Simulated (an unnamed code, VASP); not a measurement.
# SrPb2N2 in two plane-wave programs

Wanted: the spread between two codes on one cell, functional and k mesh. The structure shown is the end of the VASP relaxation below.

Method: plane waves, with VASP 6.6.1 beside it; single point at LDA and band structure at LDA, in the unnamed code.

### Step 1. Starting point

The cell holds 10 atoms: 4 Pb, 4 N and 2 Sr. Its edges and angles: a = 3.582 Å, b = 3.582 Å, c = 30.292 Å, α = 90.0°, β = 90.0°, γ = 120.0°. It derives from SrPb2N2. As first built, before any earlier steps moved the atoms: kind sheets cut from a layered crystal; sheets 2. Vacuum lies along c.

Coordinates:

```
Pb N Sr
1.0
     3.58243    0.00000    0.00000
    -1.79121    3.10247    0.00000
     0.00000    0.00000   30.29232
Pb N Sr
4 4 2
Direct
  0.33333 0.66667 0.74047
  0.66667 0.33333 0.55345
  0.33333 0.66667 0.44655
  0.66667 0.33333 0.25953
  0.66667 0.33333 0.69896
  0.33333 0.66667 0.59484
  0.66667 0.33333 0.40516
  0.33333 0.66667 0.30104
  0.00000 0.00000 0.64690
  0.00000 0.00000 0.35310
```

### Step 2. VASP: relaxation, LDA

This run makes the geometry at which the two programs are then compared.

Lines of VASP's logs that name or quote its potential files are left out.

INCAR reads:

```
SYSTEM = SrPb2N2
PREC = Normal
ENCUT = 400
EDIFF = 1E-05
NELM = 120
ISMEAR = 0
SIGMA = 0.05
LREAL = .FALSE.
ALGO = Fast
GGA = CA
NBANDS = 38
LORBIT = 11
LWAVE = .FALSE.
LCHARG = .FALSE.
KPAR = 4
IBRION = 2
NSW = 40
ISIF = 2
EDIFFG = -0.03
POTIM = 0.4
MAXMIX = 40
IDIPOL = 3
LDIPOL = .TRUE.
DIPOL = 0.5 0.5 0.5
```

POSCAR reads:

```
SrPb2N2
1.0
    3.5824279520      0.0000000000      0.0000000000
   -1.7912139760      3.1024736130      0.0000000000
    0.0000000000      0.0000000000     30.2923229587
Pb N Sr
4 4 2
Direct
    0.3333333330      0.6666666670      0.7524125170
    0.6666666670      0.3333333330      0.5607018820
    0.3333333330      0.6666666670      0.4392981180
    0.6666666670      0.3333333330      0.2475874830
    0.6666666670      0.3333333330      0.7105158060
    0.3333333330      0.6666666670      0.6025985930
    0.6666666670      0.3333333330      0.3974014070
    0.3333333330      0.6666666670      0.2894841940
    0.0000000000      0.0000000000      0.6565572000
    0.0000000000      0.0000000000      0.3434428000
```

KPOINTS reads:

```
Automatic mesh
0
Gamma
9 9 1
0 0 0
```

PAW data sets: Pb, N and Sr_sv (LDA family, release 64).

On the command line:

```
mpirun -np 4 vasp_std
```

Numbers of over 12 decimals in the logs are rounded to 6 here.

The log of the run:

```text
[banner, memory and clock lines left out]
running    4 mpi-ranks, on    1 nodes
 distrk:  each k-point on    1 cores,    4 groups
 distr:  one band on    1 cores,    1 groups

 POSCAR found type information on POSCAR PbN Sr
 POSCAR found :  3 types and      10 ions
 LDA part: xc-table for (Slater(with rela. corr.)+CA(PZ))
 , standard interpolation
 POSCAR, INCAR and KPOINTS ok, starting setup
 FFT: planning ... GRIDC
 FFT: planning ... GRID_SOFT
 FFT: planning ... GRID
 WAVECAR not read
 entering main loop
       N       E                     dE             d eps       ncg     rms          rms(c)
DAV:   1     0.362143891598E+03    0.36214E+03   -0.20681E+04   992   0.988E+02
DAV:   2    -0.134563011674E+02   -0.37560E+03   -0.36252E+03  1182   0.251E+02
DAV:   3    -0.700956403763E+02   -0.56639E+02   -0.55618E+02  1338   0.871E+01
DAV:   4    -0.728466871249E+02   -0.27510E+01   -0.27417E+01  1328   0.197E+01
DAV:   5    -0.729949700309E+02   -0.14828E+00   -0.14824E+00  1502   0.336E+00    0.450E+01
RMM:   6    -0.606536700266E+02    0.12341E+02   -0.62045E+01   923   0.217E+01    0.323E+01
RMM:   7    -0.592236998191E+02    0.14300E+01   -0.95506E+00   938   0.102E+01    0.150E+01
RMM:   8    -0.593280182713E+02   -0.10432E+00   -0.41931E+00  1082   0.541E+00    0.481E+00
RMM:   9    -0.593230172114E+02    0.50011E-02   -0.81221E-01  1142   0.246E+00    0.198E+00
RMM:  10    -0.593150770383E+02    0.79402E-02   -0.14138E-01  1242   0.925E-01    0.185E+00
RMM:  11    -0.593106535961E+02    0.44234E-02   -0.38994E-02  1229   0.561E-01    0.904E-01
RMM:  12    -0.593113143180E+02   -0.66072E-03   -0.15329E-02  1293   0.377E-01    0.376E-01
RMM:  13    -0.593125906843E+02   -0.12764E-02   -0.71155E-03  1372   0.212E-01    0.336E-01
RMM:  14    -0.593134787764E+02   -0.88809E-03   -0.34293E-03  1322   0.139E-01    0.607E-02
RMM:  15    -0.593139266970E+02   -0.44792E-03   -0.12321E-03  1272   0.910E-02    0.489E-02
RMM:  16    -0.593142145517E+02   -0.28785E-03   -0.62024E-04  1135   0.612E-02    0.368E-02
RMM:  17    -0.593144285183E+02   -0.21397E-03   -0.33303E-04  1092   0.469E-02    0.173E-02
RMM:  18    -0.593144840325E+02   -0.55514E-04   -0.16602E-04   943   0.327E-02    0.166E-02
RMM:  19    -0.593145126887E+02   -0.28656E-04   -0.97574E-05   921   0.245E-02    0.805E-03
RMM:  20    -0.593145322206E+02   -0.19532E-04   -0.31962E-05   734   0.170E-02    0.398E-03
RMM:  21    -0.593145574548E+02   -0.25234E-04   -0.21575E-05   692   0.142E-02    0.225E-03
RMM:  22    -0.593145851716E+02   -0.27717E-04   -0.12402E-05   611   0.121E-02    0.344E-03
RMM:  23    -0.593145938902E+02   -0.87187E-05   -0.90423E-06   513   0.104E-02
   1 F= -.59314594E+02 E0= -.59314594E+02  d E =-.593146E+02
[... from here on, the cycles between the ionic steps are left out ...]
   2 F= -.59323880E+02 E0= -.59323880E+02  d E =-.928580E-02
   3 F= -.59338375E+02 E0= -.59338375E+02  d E =-.237813E-01
  29 F= -.59392059E+02 E0= -.59392059E+02  d E =-.182840E-01
  30 F= -.59390877E+02 E0= -.59390877E+02  d E =-.171019E-01
  31 F= -.59392021E+02 E0= -.59392021E+02  d E =-.182464E-01
[...]
WARNING in EDDRMM: call to ZHEGV failed, returncode =   6  3     15
  32 F= -.59392058E+02 E0= -.59392058E+02  d E =-.182833E-01
  33 F= -.59393889E+02 E0= -.59393889E+02  d E =-.183084E-02
  34 F= -.59396086E+02 E0= -.59396086E+02  d E =-.402782E-02
  35 F= -.59397781E+02 E0= -.59397781E+02  d E =-.169484E-02
  36 F= -.59398532E+02 E0= -.59398532E+02  d E =-.244574E-02
 curvature:  -2.44 expect dE=-0.725E-03 dE for cont linesearch -0.931E-06
 trial: gam= 0.18521 g(F)=  0.297E-03 g(S)=  0.000E+00 ort = 0.321E-04 (trialstep = 0.165E+01)
 search vector abs. value=  0.402E-03
 bond charge predicted
       N       E                     dE             d eps       ncg     rms          rms(c)
DAV:   1    -0.593986004838E+02   -0.68099E-04   -0.13167E-01   948   0.181E+00    0.178E-01
RMM:   2    -0.593992180052E+02   -0.61752E-03   -0.58137E-03   915   0.330E-01    0.275E-01
RMM:   3    -0.593987481941E+02    0.46981E-03   -0.93486E-04   912   0.133E-01    0.911E-02
RMM:   4    -0.593987593730E+02   -0.11179E-04   -0.19804E-04   952   0.588E-02    0.135E-01
RMM:   5    -0.593987338830E+02    0.25490E-04   -0.19514E-04  1002   0.453E-02    0.476E-02
RMM:   6    -0.593987604424E+02   -0.26559E-04   -0.61874E-05   862   0.257E-02    0.531E-02
RMM:   7    -0.593987725300E+02   -0.12088E-04   -0.19758E-05   615   0.164E-02    0.158E-02
RMM:   8    -0.593987728241E+02   -0.29407E-06   -0.14269E-05   581   0.125E-02
  37 F= -.59398773E+02 E0= -.59398773E+02  d E =-.241108E-03
 trial-energy change:   -0.000241  1 .order   -0.000257   -0.000500   -0.000013
 step:   1.6943(harm=  1.6943)  dis= 0.00371  next Energy=   -59.398789 (dE=-0.257E-03)
 reached required accuracy - stopping structural energy minimisation
```

OUTCAR, selected parts (step 2):

```text
ion  position               nearest neighbor table
   1  0.333  0.667  0.752-   5 2.43   5 2.43   5 2.43   9 3.57   9 3.57   9 3.57
   2  0.667  0.333  0.561-   6 2.43   6 2.43   6 2.43   9 3.57   9 3.57   9 3.57
   3  0.333  0.667  0.439-   7 2.43   7 2.43   7 2.43  10 3.57  10 3.57  10 3.57
   4  0.667  0.333  0.248-   8 2.43   8 2.43   8 2.43  10 3.57  10 3.57  10 3.57
   5  0.667  0.333  0.711-   1 2.43   1 2.43   1 2.43   9 2.64   9 2.64   9 2.64
   6  0.333  0.667  0.603-   2 2.43   2 2.43   2 2.43   9 2.64   9 2.64   9 2.64
   7  0.667  0.333  0.397-   3 2.43   3 2.43   3 2.43  10 2.64  10 2.64  10 2.64
   8  0.333  0.667  0.289-   4 2.43   4 2.43   4 2.43  10 2.64  10 2.64  10 2.64
   9  0.000  0.000  0.657-   5 2.64   5 2.64   5 2.64   6 2.64   6 2.64   6 2.64   1 3.57   1 3.57
                             1 3.57   2 3.57   2 3.57   2 3.57
  10  0.000  0.000  0.343-   8 2.64   8 2.64   8 2.64   7 2.64   7 2.64   7 2.64   4 3.57   4 3.57
                             4 3.57   3 3.57   3 3.57   3 3.57

  LATTYP: Found a hexagonal cell.
 ALAT       =     3.5824279520
 C/A-ratio  =     8.4558080064

 Subroutine GETGRP returns: Found 12 space group operations
 (whereof 12 operations were pure point group operations)

The static configuration has the point symmetry D_3d.

 Found     12 irreducible k-points:

   k-points           NKPTS =     12   k-points in BZ     NKDIM =     12   number of bands    NBANDS=     38

   dimension x,y,z NGX =    18 NGY =   18 NGZ =  150
   dimension x,y,z NGXF=    36 NGYF=   36 NGZF=  300

   ENCUT  =  400.0 eV  29.40 Ry    5.42 a.u.   5.84  5.84 49.40*2*pi/ulx,y,z

   NELECT =      56.0000    total number of electrons

 k-points in reciprocal lattice and weights: Automatic mesh
   0.00000000  0.00000000  0.00000000       0.012
   0.11111111 -0.00000000  0.00000000       0.074
   0.22222222 -0.00000000  0.00000000       0.074
   0.33333333 -0.00000000  0.00000000       0.074
   0.44444444 -0.00000000  0.00000000       0.074
   0.11111111  0.11111111  0.00000000       0.074
   0.22222222  0.11111111  0.00000000       0.148
   0.33333333  0.11111111  0.00000000       0.148
   0.44444444  0.11111111  0.00000000       0.074
   0.22222222  0.22222222  0.00000000       0.074
   0.33333333  0.22222222  0.00000000       0.148
   0.33333333  0.33333333  0.00000000       0.025

 dipolmoment           0.000000      0.000000     -0.000000 electrons x Angstroem

 average (electrostatic) potential at core
       1 -46.5009       2 -46.4558       3 -46.4558       4 -46.5009       5 -66.8331
       6 -66.8111       7 -66.8111       8 -66.8331       9 -38.5215      10 -38.5215

 E-fermi :   0.6917

 k-point     1 :       0.0000    0.0000    0.0000
  band No.  band energies     occupation
    ...
     24      -0.3470      2.00000
     25      -0.3428      2.00000
     26      -0.3424      2.00000
     27      -0.1204      2.00000
     28       0.4718      2.00000
     29       1.2546      0.00000
     30       1.8053      0.00000
     31       1.9934      0.00000
     32       3.8131      0.00000
     33       4.6200      0.00000
    ...

 k-point     2 :       0.1111   -0.0000    0.0000
  band No.  band energies     occupation
    ...
     24      -0.4842      2.00000
     25      -0.4759      2.00000
     26      -0.4102      2.00000
     27       0.0455      2.00000
     28       0.4611      2.00000
     29       1.9095      0.00000
     30       2.1966      0.00000
     31       2.2510      0.00000
     32       4.0277      0.00000
     33       4.7656      0.00000
    ...

 k-point     3 :       0.2222   -0.0000    0.0000
  band No.  band energies     occupation
    ...
     24      -0.7583      2.00000
     25      -0.7482      2.00000
     26      -0.3925      2.00000
     27      -0.2119      2.00000
     28       0.2791      2.00000
     29       2.5215      0.00000
     30       2.8510      0.00000
     31       3.0644      0.00000
     32       3.6612      0.00000
     33       3.9764      0.00000
    ...

  Total       -5.8535894     -5.8535894     -1.7634143      0.0000000      0.0000000      0.0000000
  in kB      -27.8557401    -27.8557401     -8.3916390      0.0000000      0.0000000      0.0000000
  external PRESSURE =     -21.3677064 kB  Pullay stress =       0.0000000 kB

  energy-cutoff  :      400.00
  volume of cell :      336.68
      direct lattice vectors                 reciprocal lattice vectors
     3.582427952  0.000000000  0.000000000     0.279140296  0.161161725  0.000000000
    -1.791213976  3.102473613  0.000000000     0.000000000  0.322323450  0.000000000
     0.000000000  0.000000000 30.292322959     0.000000000  0.000000000  0.033011664

 POSITION                                       TOTAL-FORCE (eV/Angst)
 -----------------------------------------------------------------------------------
     -0.00000      2.06832     22.43063        -0.000000     -0.000000     -0.000538
      1.79121      1.03416     16.76515        -0.000000      0.000000      0.000812
     -0.00000      2.06832     13.52717         0.000000     -0.000000     -0.000812
      1.79121      1.03416      7.86169         0.000000      0.000000      0.000538
      1.79121      1.03416     21.17326        -0.000000      0.000000      0.004633
     -0.00000      2.06832     18.01917         0.000000      0.000000      0.001348
      1.79121      1.03416     12.27315        -0.000000      0.000000     -0.001348
     -0.00000      2.06832      9.11906         0.000000     -0.000000     -0.004633
      0.00000      0.00000     19.59625         0.000000      0.000000      0.003618
      0.00000      0.00000     10.69607         0.000000      0.000000     -0.003618
 -----------------------------------------------------------------------------------
    total drift:                                0.000000      0.000000     -0.000000

  FREE ENERGIE OF THE ION-ELECTRON SYSTEM (eV)
  ---------------------------------------------------
  free  energy   TOTEN  =       -59.3987728241 eV

  energy  without entropy=      -59.3987728241  energy(sigma->0) =      -59.39877282

 reached required accuracy - stopping structural energy minimisation

 vacuum level on the upper side and lower side of the slab         4.960         4.960

 total charge
# of ion       s       p       d       tot
------------------------------------------
    1        1.725   1.399   0.155   3.278
    2        1.724   1.413   0.164   3.301
    3        1.724   1.413   0.164   3.301
    4        1.725   1.399   0.155   3.278
    5        1.274   2.264   0.000   3.538
    6        1.277   2.262   0.000   3.538
    7        1.277   2.262   0.000   3.538
    8        1.274   2.264   0.000   3.538
    9        2.025   5.795   0.317   8.137
   10        2.025   5.795   0.317   8.137
--------------------------------------------------
tot         16.048  26.266   1.271  43.585

[... 3 further parts left out ...]
```

CONTCAR:

```
SrPb2N2
   1.00000000000000
     3.5824279520000002    0.0000000000000000    0.0000000000000000
    -1.7912139760000001    3.1024736129999999    0.0000000000000000
     0.0000000000000000    0.0000000000000000   30.2923229587000016
  Pb              N               Sr
     4     4     2
Direct
     0.3333333329999988    0.6666666670000012    0.7404724684594827
     0.6666666670000012    0.3333333329999988    0.5534455013331409
     0.3333333329999988    0.6666666670000012    0.4465544986668663
     0.6666666670000012    0.3333333329999988    0.2595275315405172
     0.6666666670000012    0.3333333329999988    0.6989646625871920
     0.3333333329999988    0.6666666670000012    0.5948428478471054
     0.6666666670000012    0.3333333329999988    0.4051571521528946
     0.3333333329999988    0.6666666670000012    0.3010353374128076
     0.0000000000000000    0.0000000000000000    0.6469047833715109
     0.0000000000000000    0.0000000000000000    0.3530952166284888
```

The gap is read on the k-mesh alone, so it is an upper bound where the band edges lie off the mesh. The data set Pb keeps the semicore shell frozen, which is cheaper and a little less accurate. The run keeps the 12 symmetry operations of its start, so it cannot find a distortion of lower symmetry.

[end of part 1 of 3]

[Lines on the potential files, build, host, timing and source positions are cut from VASP's logs without a mark.]

[Logs are printed without paths, hosts, clocks, repeated set-up lines and the standing remarks that a program may print on its own settings, such as how far it seeks lower states.]

[Hosts, paths, dates, database ids (printed as entryN), source tags and the programs' standing remarks are cut or masked in the printed files.]
